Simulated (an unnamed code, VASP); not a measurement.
# Sn: VASP beside the unnamed code, part 2 of 3

Wanted: the spread between two codes on one cell, functional and k mesh. The cell is taken from a series of runs on this material, whose earlier steps may have relaxed, scaled, displaced or heated it; both programs get it as it stands.

VASP 6.6.1 and the unnamed code.

So far: Set-up; the unnamed code: zone-centre phonons, LDA.

### 3. VASP: zone-centre phonons, LDA

Level of this step: LDA; plane waves and PAW (Sn_d) (VASP).

The same cell, functional (in two slightly different forms), mesh and smearing now go to VASP, with its own data sets.

Lines of VASP's logs that name or quote its potential files are left out.

File INCAR:

```
SYSTEM = Sn
PREC = Accurate
ENCUT = 500
EDIFF = 1E-08
NELM = 120
ISMEAR = 0
SIGMA = 0.015
LREAL = .FALSE.
ALGO = Normal
GGA = PW92
NBANDS = 20
LORBIT = 11
LWAVE = .FALSE.
LCHARG = .FALSE.
ISIF = 2
ISYM = 2
IBRION = 8
LASPH = .TRUE.
GGA_COMPAT = .FALSE.
KPAR = 2
```

File POSCAR:

```
Sn
1.0
   -0.1017831627      3.2313607908      3.2313607908
    3.2313607908     -0.1017831627      3.2313607908
    3.2313607908      3.2313607908     -0.1017831627
Sn
2
Direct
    0.4972904564      0.4972904564      0.4972904564
    0.7527095436      0.7527095436      0.7527095436
```

File KPOINTS:

```
Points of the shifted mesh
1728
Reciprocal
 0.0416666667  0.0416666667  0.0416666667 1
 0.0416666667  0.0416666667  0.1250000000 1
 0.0416666667  0.0416666667  0.2083333333 1
 0.0416666667  0.0416666667  0.2916666667 1
 0.0416666667  0.0416666667  0.3750000000 1
 0.0416666667  0.0416666667  0.4583333333 1
 0.0416666667  0.0416666667  0.5416666667 1
 0.0416666667  0.0416666667  0.6250000000 1
 0.0416666667  0.0416666667  0.7083333333 1
 0.0416666667  0.0416666667  0.7916666667 1
 0.0416666667  0.0416666667  0.8750000000 1
 0.0416666667  0.0416666667  0.9583333333 1
 0.0416666667  0.1250000000  0.0416666667 1
 0.0416666667  0.1250000000  0.1250000000 1
 0.0416666667  0.1250000000  0.2083333333 1
 0.0416666667  0.1250000000  0.2916666667 1
 0.0416666667  0.1250000000  0.3750000000 1
 0.0416666667  0.1250000000  0.4583333333 1
 0.0416666667  0.1250000000  0.5416666667 1
 0.0416666667  0.1250000000  0.6250000000 1
 0.0416666667  0.1250000000  0.7083333333 1
 0.0416666667  0.1250000000  0.7916666667 1
 0.0416666667  0.1250000000  0.8750000000 1
 0.0416666667  0.1250000000  0.9583333333 1
 0.0416666667  0.2083333333  0.0416666667 1
 0.0416666667  0.2083333333  0.1250000000 1
 0.0416666667  0.2083333333  0.2083333333 1
 0.0416666667  0.2083333333  0.2916666667 1
 0.0416666667  0.2083333333  0.3750000000 1
 0.0416666667  0.2083333333  0.4583333333 1
 0.0416666667  0.2083333333  0.5416666667 1
 0.0416666667  0.2083333333  0.6250000000 1
 0.0416666667  0.2083333333  0.7083333333 1
 0.0416666667  0.2083333333  0.7916666667 1
 0.0416666667  0.2083333333  0.8750000000 1
 0.0416666667  0.2083333333  0.9583333333 1
 0.0416666667  0.2916666667  0.0416666667 1
 0.0416666667  0.2916666667  0.1250000000 1
 0.0416666667  0.2916666667  0.2083333333 1
 0.0416666667  0.2916666667  0.2916666667 1
 0.0416666667  0.2916666667  0.3750000000 1
 0.0416666667  0.2916666667  0.4583333333 1
 0.0416666667  0.2916666667  0.5416666667 1
 0.0416666667  0.2916666667  0.6250000000 1
 0.0416666667  0.2916666667  0.7083333333 1
 0.0416666667  0.2916666667  0.7916666667 1
 0.0416666667  0.2916666667  0.8750000000 1
 0.0416666667  0.2916666667  0.9583333333 1
 0.0416666667  0.3750000000  0.0416666667 1
 0.0416666667  0.3750000000  0.1250000000 1
 0.0416666667  0.3750000000  0.2083333333 1
 0.0416666667  0.3750000000  0.2916666667 1
 0.0416666667  0.3750000000  0.3750000000 1
 0.0416666667  0.3750000000  0.4583333333 1
 0.0416666667  0.3750000000  0.5416666667 1
 0.0416666667  0.3750000000  0.6250000000 1
 0.0416666667  0.3750000000  0.7083333333 1
 0.0416666667  0.3750000000  0.7916666667 1
 0.0416666667  0.3750000000  0.8750000000 1
 0.0416666667  0.3750000000  0.9583333333 1
 0.0416666667  0.4583333333  0.0416666667 1
 0.0416666667  0.4583333333  0.1250000000 1
 0.0416666667  0.4583333333  0.2083333333 1
 0.0416666667  0.4583333333  0.2916666667 1
 0.0416666667  0.4583333333  0.3750000000 1
 0.0416666667  0.4583333333  0.4583333333 1
 0.0416666667  0.4583333333  0.5416666667 1
 0.0416666667  0.4583333333  0.6250000000 1
 0.0416666667  0.4583333333  0.7083333333 1
 0.0416666667  0.4583333333  0.7916666667 1
 0.0416666667  0.4583333333  0.8750000000 1
 0.0416666667  0.4583333333  0.9583333333 1
 0.0416666667  0.5416666667  0.0416666667 1
 0.0416666667  0.5416666667  0.1250000000 1
 0.0416666667  0.5416666667  0.2083333333 1
 0.0416666667  0.5416666667  0.2916666667 1
 0.0416666667  0.5416666667  0.3750000000 1
 0.0416666667  0.5416666667  0.4583333333 1
 0.0416666667  0.5416666667  0.5416666667 1
 0.0416666667  0.5416666667  0.6250000000 1
 0.0416666667  0.5416666667  0.7083333333 1
 0.0416666667  0.5416666667  0.7916666667 1
 0.0416666667  0.5416666667  0.8750000000 1
 0.0416666667  0.5416666667  0.9583333333 1
 0.0416666667  0.6250000000  0.0416666667 1
 0.0416666667  0.6250000000  0.1250000000 1
 0.0416666667  0.6250000000  0.2083333333 1
 0.0416666667  0.6250000000  0.2916666667 1
 0.0416666667  0.6250000000  0.3750000000 1
 0.0416666667  0.6250000000  0.4583333333 1
 0.0416666667  0.6250000000  0.5416666667 1
 0.0416666667  0.6250000000  0.6250000000 1
 0.0416666667  0.6250000000  0.7083333333 1
 0.0416666667  0.6250000000  0.7916666667 1
 0.0416666667  0.6250000000  0.8750000000 1
 0.0416666667  0.6250000000  0.9583333333 1
 0.0416666667  0.7083333333  0.0416666667 1
 0.0416666667  0.7083333333  0.1250000000 1
 0.0416666667  0.7083333333  0.2083333333 1
 0.0416666667  0.7083333333  0.2916666667 1
 0.0416666667  0.7083333333  0.3750000000 1
 0.0416666667  0.7083333333  0.4583333333 1
 0.0416666667  0.7083333333  0.5416666667 1
 0.0416666667  0.7083333333  0.6250000000 1
 0.0416666667  0.7083333333  0.7083333333 1
 0.0416666667  0.7083333333  0.7916666667 1
 0.0416666667  0.7083333333  0.8750000000 1
 0.0416666667  0.7083333333  0.9583333333 1
 0.0416666667  0.7916666667  0.0416666667 1
 0.0416666667  0.7916666667  0.1250000000 1
 0.0416666667  0.7916666667  0.2083333333 1
 0.0416666667  0.7916666667  0.2916666667 1
[... 1390 lines left out ...]
 0.8750000000  0.4583333333  0.1250000000 1
 0.8750000000  0.4583333333  0.2083333333 1
 0.8750000000  0.4583333333  0.2916666667 1
 0.8750000000  0.4583333333  0.3750000000 1
 0.8750000000  0.4583333333  0.4583333333 1
 0.8750000000  0.4583333333  0.5416666667 1
 0.8750000000  0.4583333333  0.6250000000 1
 0.8750000000  0.4583333333  0.7083333333 1
 0.8750000000  0.4583333333  0.7916666667 1
 0.8750000000  0.4583333333  0.8750000000 1
 0.8750000000  0.4583333333  0.9583333333 1
 0.8750000000  0.5416666667  0.0416666667 1
 0.8750000000  0.5416666667  0.1250000000 1
 0.8750000000  0.5416666667  0.2083333333 1
 0.8750000000  0.5416666667  0.2916666667 1
 0.8750000000  0.5416666667  0.3750000000 1
 0.8750000000  0.5416666667  0.4583333333 1
 0.8750000000  0.5416666667  0.5416666667 1
 0.8750000000  0.5416666667  0.6250000000 1
 0.8750000000  0.5416666667  0.7083333333 1
 0.8750000000  0.5416666667  0.7916666667 1
 0.8750000000  0.5416666667  0.8750000000 1
 0.8750000000  0.5416666667  0.9583333333 1
 0.8750000000  0.6250000000  0.0416666667 1
 0.8750000000  0.6250000000  0.1250000000 1
 0.8750000000  0.6250000000  0.2083333333 1
 0.8750000000  0.6250000000  0.2916666667 1
 0.8750000000  0.6250000000  0.3750000000 1
 0.8750000000  0.6250000000  0.4583333333 1
 0.8750000000  0.6250000000  0.5416666667 1
 0.8750000000  0.6250000000  0.6250000000 1
 0.8750000000  0.6250000000  0.7083333333 1
 0.8750000000  0.6250000000  0.7916666667 1
 0.8750000000  0.6250000000  0.8750000000 1
 0.8750000000  0.6250000000  0.9583333333 1
 0.8750000000  0.7083333333  0.0416666667 1
 0.8750000000  0.7083333333  0.1250000000 1
 0.8750000000  0.7083333333  0.2083333333 1
 0.8750000000  0.7083333333  0.2916666667 1
 0.8750000000  0.7083333333  0.3750000000 1
 0.8750000000  0.7083333333  0.4583333333 1
 0.8750000000  0.7083333333  0.5416666667 1
 0.8750000000  0.7083333333  0.6250000000 1
 0.8750000000  0.7083333333  0.7083333333 1
 0.8750000000  0.7083333333  0.7916666667 1
 0.8750000000  0.7083333333  0.8750000000 1
 0.8750000000  0.7083333333  0.9583333333 1
 0.8750000000  0.7916666667  0.0416666667 1
 0.8750000000  0.7916666667  0.1250000000 1
 0.8750000000  0.7916666667  0.2083333333 1
 0.8750000000  0.7916666667  0.2916666667 1
 0.8750000000  0.7916666667  0.3750000000 1
 0.8750000000  0.7916666667  0.4583333333 1
 0.8750000000  0.7916666667  0.5416666667 1
 0.8750000000  0.7916666667  0.6250000000 1
 0.8750000000  0.7916666667  0.7083333333 1
 0.8750000000  0.7916666667  0.7916666667 1
 0.8750000000  0.7916666667  0.8750000000 1
 0.8750000000  0.7916666667  0.9583333333 1
 0.8750000000  0.8750000000  0.0416666667 1
 0.8750000000  0.8750000000  0.1250000000 1
 0.8750000000  0.8750000000  0.2083333333 1
 0.8750000000  0.8750000000  0.2916666667 1
 0.8750000000  0.8750000000  0.3750000000 1
 0.8750000000  0.8750000000  0.4583333333 1
 0.8750000000  0.8750000000  0.5416666667 1
 0.8750000000  0.8750000000  0.6250000000 1
 0.8750000000  0.8750000000  0.7083333333 1
 0.8750000000  0.8750000000  0.7916666667 1
 0.8750000000  0.8750000000  0.8750000000 1
 0.8750000000  0.8750000000  0.9583333333 1
 0.8750000000  0.9583333333  0.0416666667 1
 0.8750000000  0.9583333333  0.1250000000 1
 0.8750000000  0.9583333333  0.2083333333 1
 0.8750000000  0.9583333333  0.2916666667 1
 0.8750000000  0.9583333333  0.3750000000 1
 0.8750000000  0.9583333333  0.4583333333 1
 0.8750000000  0.9583333333  0.5416666667 1
 0.8750000000  0.9583333333  0.6250000000 1
 0.8750000000  0.9583333333  0.7083333333 1
 0.8750000000  0.9583333333  0.7916666667 1
 0.8750000000  0.9583333333  0.8750000000 1
 0.8750000000  0.9583333333  0.9583333333 1
 0.9583333333  0.0416666667  0.0416666667 1
 0.9583333333  0.0416666667  0.1250000000 1
 0.9583333333  0.0416666667  0.2083333333 1
 0.9583333333  0.0416666667  0.2916666667 1
 0.9583333333  0.0416666667  0.3750000000 1
 0.9583333333  0.0416666667  0.4583333333 1
 0.9583333333  0.0416666667  0.5416666667 1
 0.9583333333  0.0416666667  0.6250000000 1
 0.9583333333  0.0416666667  0.7083333333 1
 0.9583333333  0.0416666667  0.7916666667 1
 0.9583333333  0.0416666667  0.8750000000 1
 0.9583333333  0.0416666667  0.9583333333 1
 0.9583333333  0.1250000000  0.0416666667 1
 0.9583333333  0.1250000000  0.1250000000 1
 0.9583333333  0.1250000000  0.2083333333 1
 0.9583333333  0.1250000000  0.2916666667 1
 0.9583333333  0.1250000000  0.3750000000 1
 0.9583333333  0.1250000000  0.4583333333 1
 0.9583333333  0.1250000000  0.5416666667 1
 0.9583333333  0.1250000000  0.6250000000 1
 0.9583333333  0.1250000000  0.7083333333 1
 0.9583333333  0.1250000000  0.7916666667 1
 0.9583333333  0.1250000000  0.8750000000 1
 0.9583333333  0.1250000000  0.9583333333 1
 0.9583333333  0.2083333333  0.0416666667 1
 0.9583333333  0.2083333333  0.1250000000 1
 0.9583333333  0.2083333333  0.2083333333 1
 0.9583333333  0.2083333333  0.2916666667 1
 0.9583333333  0.2083333333  0.3750000000 1
 0.9583333333  0.2083333333  0.4583333333 1
 0.9583333333  0.2083333333  0.5416666667 1
 0.9583333333  0.2083333333  0.6250000000 1
 0.9583333333  0.2083333333  0.7083333333 1
 0.9583333333  0.2083333333  0.7916666667 1
 0.9583333333  0.2083333333  0.8750000000 1
 0.9583333333  0.2083333333  0.9583333333 1
 0.9583333333  0.2916666667  0.0416666667 1
 0.9583333333  0.2916666667  0.1250000000 1
 0.9583333333  0.2916666667  0.2083333333 1
 0.9583333333  0.2916666667  0.2916666667 1
 0.9583333333  0.2916666667  0.3750000000 1
 0.9583333333  0.2916666667  0.4583333333 1
 0.9583333333  0.2916666667  0.5416666667 1
 0.9583333333  0.2916666667  0.6250000000 1
 0.9583333333  0.2916666667  0.7083333333 1
 0.9583333333  0.2916666667  0.7916666667 1
 0.9583333333  0.2916666667  0.8750000000 1
 0.9583333333  0.2916666667  0.9583333333 1
 0.9583333333  0.3750000000  0.0416666667 1
 0.9583333333  0.3750000000  0.1250000000 1
 0.9583333333  0.3750000000  0.2083333333 1
 0.9583333333  0.3750000000  0.2916666667 1
 0.9583333333  0.3750000000  0.3750000000 1
 0.9583333333  0.3750000000  0.4583333333 1
 0.9583333333  0.3750000000  0.5416666667 1
 0.9583333333  0.3750000000  0.6250000000 1
 0.9583333333  0.3750000000  0.7083333333 1
 0.9583333333  0.3750000000  0.7916666667 1
 0.9583333333  0.3750000000  0.8750000000 1
 0.9583333333  0.3750000000  0.9583333333 1
 0.9583333333  0.4583333333  0.0416666667 1
 0.9583333333  0.4583333333  0.1250000000 1
 0.9583333333  0.4583333333  0.2083333333 1
 0.9583333333  0.4583333333  0.2916666667 1
 0.9583333333  0.4583333333  0.3750000000 1
 0.9583333333  0.4583333333  0.4583333333 1
 0.9583333333  0.4583333333  0.5416666667 1
 0.9583333333  0.4583333333  0.6250000000 1
 0.9583333333  0.4583333333  0.7083333333 1
 0.9583333333  0.4583333333  0.7916666667 1
 0.9583333333  0.4583333333  0.8750000000 1
 0.9583333333  0.4583333333  0.9583333333 1
 0.9583333333  0.5416666667  0.0416666667 1
 0.9583333333  0.5416666667  0.1250000000 1
 0.9583333333  0.5416666667  0.2083333333 1
 0.9583333333  0.5416666667  0.2916666667 1
 0.9583333333  0.5416666667  0.3750000000 1
 0.9583333333  0.5416666667  0.4583333333 1
 0.9583333333  0.5416666667  0.5416666667 1
 0.9583333333  0.5416666667  0.6250000000 1
 0.9583333333  0.5416666667  0.7083333333 1
 0.9583333333  0.5416666667  0.7916666667 1
 0.9583333333  0.5416666667  0.8750000000 1
 0.9583333333  0.5416666667  0.9583333333 1
 0.9583333333  0.6250000000  0.0416666667 1
 0.9583333333  0.6250000000  0.1250000000 1
 0.9583333333  0.6250000000  0.2083333333 1
 0.9583333333  0.6250000000  0.2916666667 1
 0.9583333333  0.6250000000  0.3750000000 1
 0.9583333333  0.6250000000  0.4583333333 1
 0.9583333333  0.6250000000  0.5416666667 1
 0.9583333333  0.6250000000  0.6250000000 1
 0.9583333333  0.6250000000  0.7083333333 1
 0.9583333333  0.6250000000  0.7916666667 1
 0.9583333333  0.6250000000  0.8750000000 1
 0.9583333333  0.6250000000  0.9583333333 1
 0.9583333333  0.7083333333  0.0416666667 1
 0.9583333333  0.7083333333  0.1250000000 1
 0.9583333333  0.7083333333  0.2083333333 1
 0.9583333333  0.7083333333  0.2916666667 1
 0.9583333333  0.7083333333  0.3750000000 1
 0.9583333333  0.7083333333  0.4583333333 1
 0.9583333333  0.7083333333  0.5416666667 1
 0.9583333333  0.7083333333  0.6250000000 1
 0.9583333333  0.7083333333  0.7083333333 1
 0.9583333333  0.7083333333  0.7916666667 1
 0.9583333333  0.7083333333  0.8750000000 1
 0.9583333333  0.7083333333  0.9583333333 1
 0.9583333333  0.7916666667  0.0416666667 1
 0.9583333333  0.7916666667  0.1250000000 1
 0.9583333333  0.7916666667  0.2083333333 1
 0.9583333333  0.7916666667  0.2916666667 1
 0.9583333333  0.7916666667  0.3750000000 1
 0.9583333333  0.7916666667  0.4583333333 1
 0.9583333333  0.7916666667  0.5416666667 1
 0.9583333333  0.7916666667  0.6250000000 1
 0.9583333333  0.7916666667  0.7083333333 1
 0.9583333333  0.7916666667  0.7916666667 1
 0.9583333333  0.7916666667  0.8750000000 1
 0.9583333333  0.7916666667  0.9583333333 1
 0.9583333333  0.8750000000  0.0416666667 1
 0.9583333333  0.8750000000  0.1250000000 1
 0.9583333333  0.8750000000  0.2083333333 1
 0.9583333333  0.8750000000  0.2916666667 1
 0.9583333333  0.8750000000  0.3750000000 1
 0.9583333333  0.8750000000  0.4583333333 1
 0.9583333333  0.8750000000  0.5416666667 1
 0.9583333333  0.8750000000  0.6250000000 1
 0.9583333333  0.8750000000  0.7083333333 1
 0.9583333333  0.8750000000  0.7916666667 1
 0.9583333333  0.8750000000  0.8750000000 1
 0.9583333333  0.8750000000  0.9583333333 1
 0.9583333333  0.9583333333  0.0416666667 1
 0.9583333333  0.9583333333  0.1250000000 1
 0.9583333333  0.9583333333  0.2083333333 1
 0.9583333333  0.9583333333  0.2916666667 1
 0.9583333333  0.9583333333  0.3750000000 1
 0.9583333333  0.9583333333  0.4583333333 1
 0.9583333333  0.9583333333  0.5416666667 1
 0.9583333333  0.9583333333  0.6250000000 1
 0.9583333333  0.9583333333  0.7083333333 1
 0.9583333333  0.9583333333  0.7916666667 1
 0.9583333333  0.9583333333  0.8750000000 1
 0.9583333333  0.9583333333  0.9583333333 1
```

Potentials, in the order of the species: Sn_d (LDA family, release 64).

Launch:

```console
$ mpirun -np 2 vasp_std
```

Output:

```text
[banner, memory and clock lines left out]
running    2 mpi-ranks, on    1 nodes
 distrk:  each k-point on    1 cores,    2 groups
 distr:  one band on    1 cores,    1 groups

 POSCAR found type information on POSCAR Sn
 POSCAR found :  1 types and       2 ions
|                                                                             |
|               ----> ADVICE to this user running VASP <----                  |
|                                                                             |
|     You enforced a specific xc type in the INCAR file but a different       |
|     [... a line on the potential file left out ...]
|     I HOPE YOU KNOW WHAT YOU ARE DOING!                                     |
|                                                                             |

 LDA part: xc-table for (Slater(with rela. corr.)+PW92), standard interpolation
 POSCAR, INCAR and KPOINTS ok, starting setup
 FFT: planning ... GRIDC
 FFT: planning ... GRID_SOFT
 FFT: planning ... GRID
 WAVECAR not read
 entering main loop
       N       E                     dE             d eps       ncg     rms          rms(c)
DAV:   1     0.222506714822E+03    0.22251E+03   -0.14777E+04 69532   0.197E+03
DAV:   2     0.149663252312E+02   -0.20754E+03   -0.20382E+03 69340   0.439E+02
DAV:   3    -0.822988562834E+01   -0.23196E+02   -0.23053E+02 79148   0.143E+02
DAV:   4    -0.899166689354E+01   -0.76178E+00   -0.76128E+00 78340   0.295E+01
DAV:   5    -0.901825319652E+01   -0.26586E-01   -0.26586E-01 94436   0.540E+00    0.312E+00
DAV:   6    -0.894034222961E+01    0.77911E-01   -0.40684E-02 84308   0.221E+00    0.176E+00
DAV:   7    -0.890167896592E+01    0.38663E-01   -0.59877E-02 72360   0.219E+00    0.147E-01
DAV:   8    -0.890216560580E+01   -0.48664E-03   -0.55038E-03 79452   0.836E-01    0.524E-02
DAV:   9    -0.890224193730E+01   -0.76331E-04   -0.20981E-04 88584   0.109E-01    0.193E-02
DAV:  10    -0.890224668411E+01   -0.47468E-05   -0.16982E-05 81372   0.451E-02    0.351E-03
DAV:  11    -0.890224705700E+01   -0.37289E-06   -0.15914E-06 80716   0.894E-03    0.190E-03
DAV:  12    -0.890224708303E+01   -0.26033E-07   -0.25999E-07 88628   0.322E-03    0.607E-04
DAV:  13    -0.890224708052E+01    0.25093E-08   -0.27028E-08 62768   0.135E-03
   1 F= -.89022471E+01 E0= -.89022471E+01  d E =-.638795E-09
 Linear response reoptimize wavefunctions to high precision
DAV:   1    -0.890224708062E+01   -0.10004E-09   -0.68156E-09 66248   0.849E-04
DAV:   2    -0.890224708071E+01   -0.89130E-10   -0.88707E-10 40792   0.281E-04
 Linear response DOF=           1
 Linear response progress:
  Degree of freedom:   1/  1
       N       E                     dE             d eps       ncg     rms          rms(c)
RMM:   1    -0.216688699023E+00   -0.21669E+00    0.57411E-01 86798   0.102E+01
RMM:   2    -0.223532236758E+00   -0.68435E-02   -0.20036E-02121198   0.117E+00    0.664E-02
RMM:   3    -0.223664637169E+00   -0.13240E-03   -0.16278E-03127286   0.325E-01    0.303E-02
RMM:   4    -0.223544186155E+00    0.12045E-03   -0.11908E-04126200   0.989E-02    0.105E-02
RMM:   5    -0.223529423049E+00    0.14763E-04   -0.15424E-05129910   0.324E-02    0.412E-03
RMM:   6    -0.223532666037E+00   -0.32430E-05   -0.11828E-06130011   0.947E-03    0.162E-03
RMM:   7    -0.223534114097E+00   -0.14481E-05    0.10175E-07127937   0.332E-03    0.467E-04
RMM:   8    -0.223532093259E+00    0.20208E-05   -0.73460E-08130445   0.123E-03    0.234E-04
RMM:   9    -0.223531505002E+00    0.58826E-06   -0.34007E-08133288   0.475E-04    0.322E-05
RMM:  10    -0.223531616223E+00   -0.11122E-06   -0.30311E-08137507   0.198E-04    0.200E-05
RMM:  11    -0.223531561980E+00    0.54243E-07   -0.81970E-09134155   0.980E-05    0.516E-06
RMM:  12    -0.223531582531E+00   -0.20551E-07   -0.40860E-09143179   0.550E-05    0.338E-06
RMM:  13    -0.223531578912E+00    0.36190E-08   -0.80313E-10172803   0.362E-05    0.181E-06
 first order change of Fermi-energy  -0.32826E+00
 force on displaced ion       1 direction 1 :  -7.282  -0.185  -0.185
 Linear response finished
```

[end of part 2 of 3]

[Lines on the potential files, build, host, timing and source positions are cut from VASP's logs without a mark.]

[Logs are printed without paths, hosts, clocks, repeated set-up lines and the standing remarks that a program may print on its own settings, such as how far it seeks lower states.]

[Hosts, paths, dates, database ids (printed as entryN), source tags and the programs' standing remarks are cut or masked in the printed files.]

[VASP runs that did not converge can be left out without a line of their own.]
